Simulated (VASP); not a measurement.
TiCd: electric field gradients with PBEsol

Crystal: TiCd.

```xyz
4
Lattice="2.9232 0.0000 0.0000 0.0000 2.9232 0.0000 0.0000 0.0000 9.0133" Properties=species:S:1:pos:R:3 pbc="T T T"
Ti    0.0000    1.4616    5.4801
Ti    1.4616    0.0000    3.5332
Cd    0.0000    1.4616    1.1717
Cd    1.4616    0.0000    7.8416
```

```json
{
 "Program": "VASP 6.6.1",
 "Task": "electric field gradients",
 "Functional": "PBEsol",
 "Potentials or basis": "VASP PAW PBE potentials, release 64 (Ti_sv, Cd)",
 "Cutoff": "520 eV",
 "k mesh": "11 × 11 × 4",
 "Occupations": "fermi-dirac, width 0.08 eV",
 "Spin": "no spin polarisation",
 "Dipole correction": "no",
 "Further INCAR settings": "ALGO = Normal; EDIFF = 1e-08; NBANDS = 32"
}
```

| Quantity | Value |
| --- | --- |
| Pressure | -4.7 GPa |
| Largest force | 0.254 eV/Å |
| Band gap on the k mesh | zero (bands 24 and 25 overlap by 0.55 eV) |
| Largest electric field gradient by atom | Ti -1.0; Cd -37.5 V/Å² |

Forces on the atoms (eV/Å):
```
Ti   0.000  0.000  0.028
Ti   0.000  0.000 -0.028
Cd   0.000  0.000  0.254
Cd   0.000  0.000 -0.254
```

Stress tensor (GPa, compression positive):
```
-4.78  0.00  0.00
 0.00 -4.78  0.00
 0.00  0.00 -4.41
```

Levels at points of the mesh, in eV from the Fermi level:
```
           k point  band 22  band 23  band 24  band 25  band 26  band 27
(0.00, 0.00, 0.00)    -1.90    -1.44    -0.31     0.06     1.15     1.15
(0.00, 0.00, 0.50)    -2.77    -1.44    -0.84     0.06     1.16     1.16
```

Electric field gradients, principal values (V/Å²):
```tsv
atom	least	middle	greatest (by size)
1 Ti	0.488	0.488	-0.975
2 Ti	0.488	0.488	-0.975
3 Cd	18.770	18.770	-37.541
4 Cd	18.770	18.770	-37.541
```

Run time: 4.2 min on 1 thread of Intel Xeon 8259CL, with other jobs on the host, peak memory 0.28 GiB.

Caveat: the cell stands under tension; without QUAD_EFG the Cq values of the log hold for a quadrupole moment of 1 mb, not for the nuclei; the PAW data sets were made with another functional, which shifts forces and pressure a little.
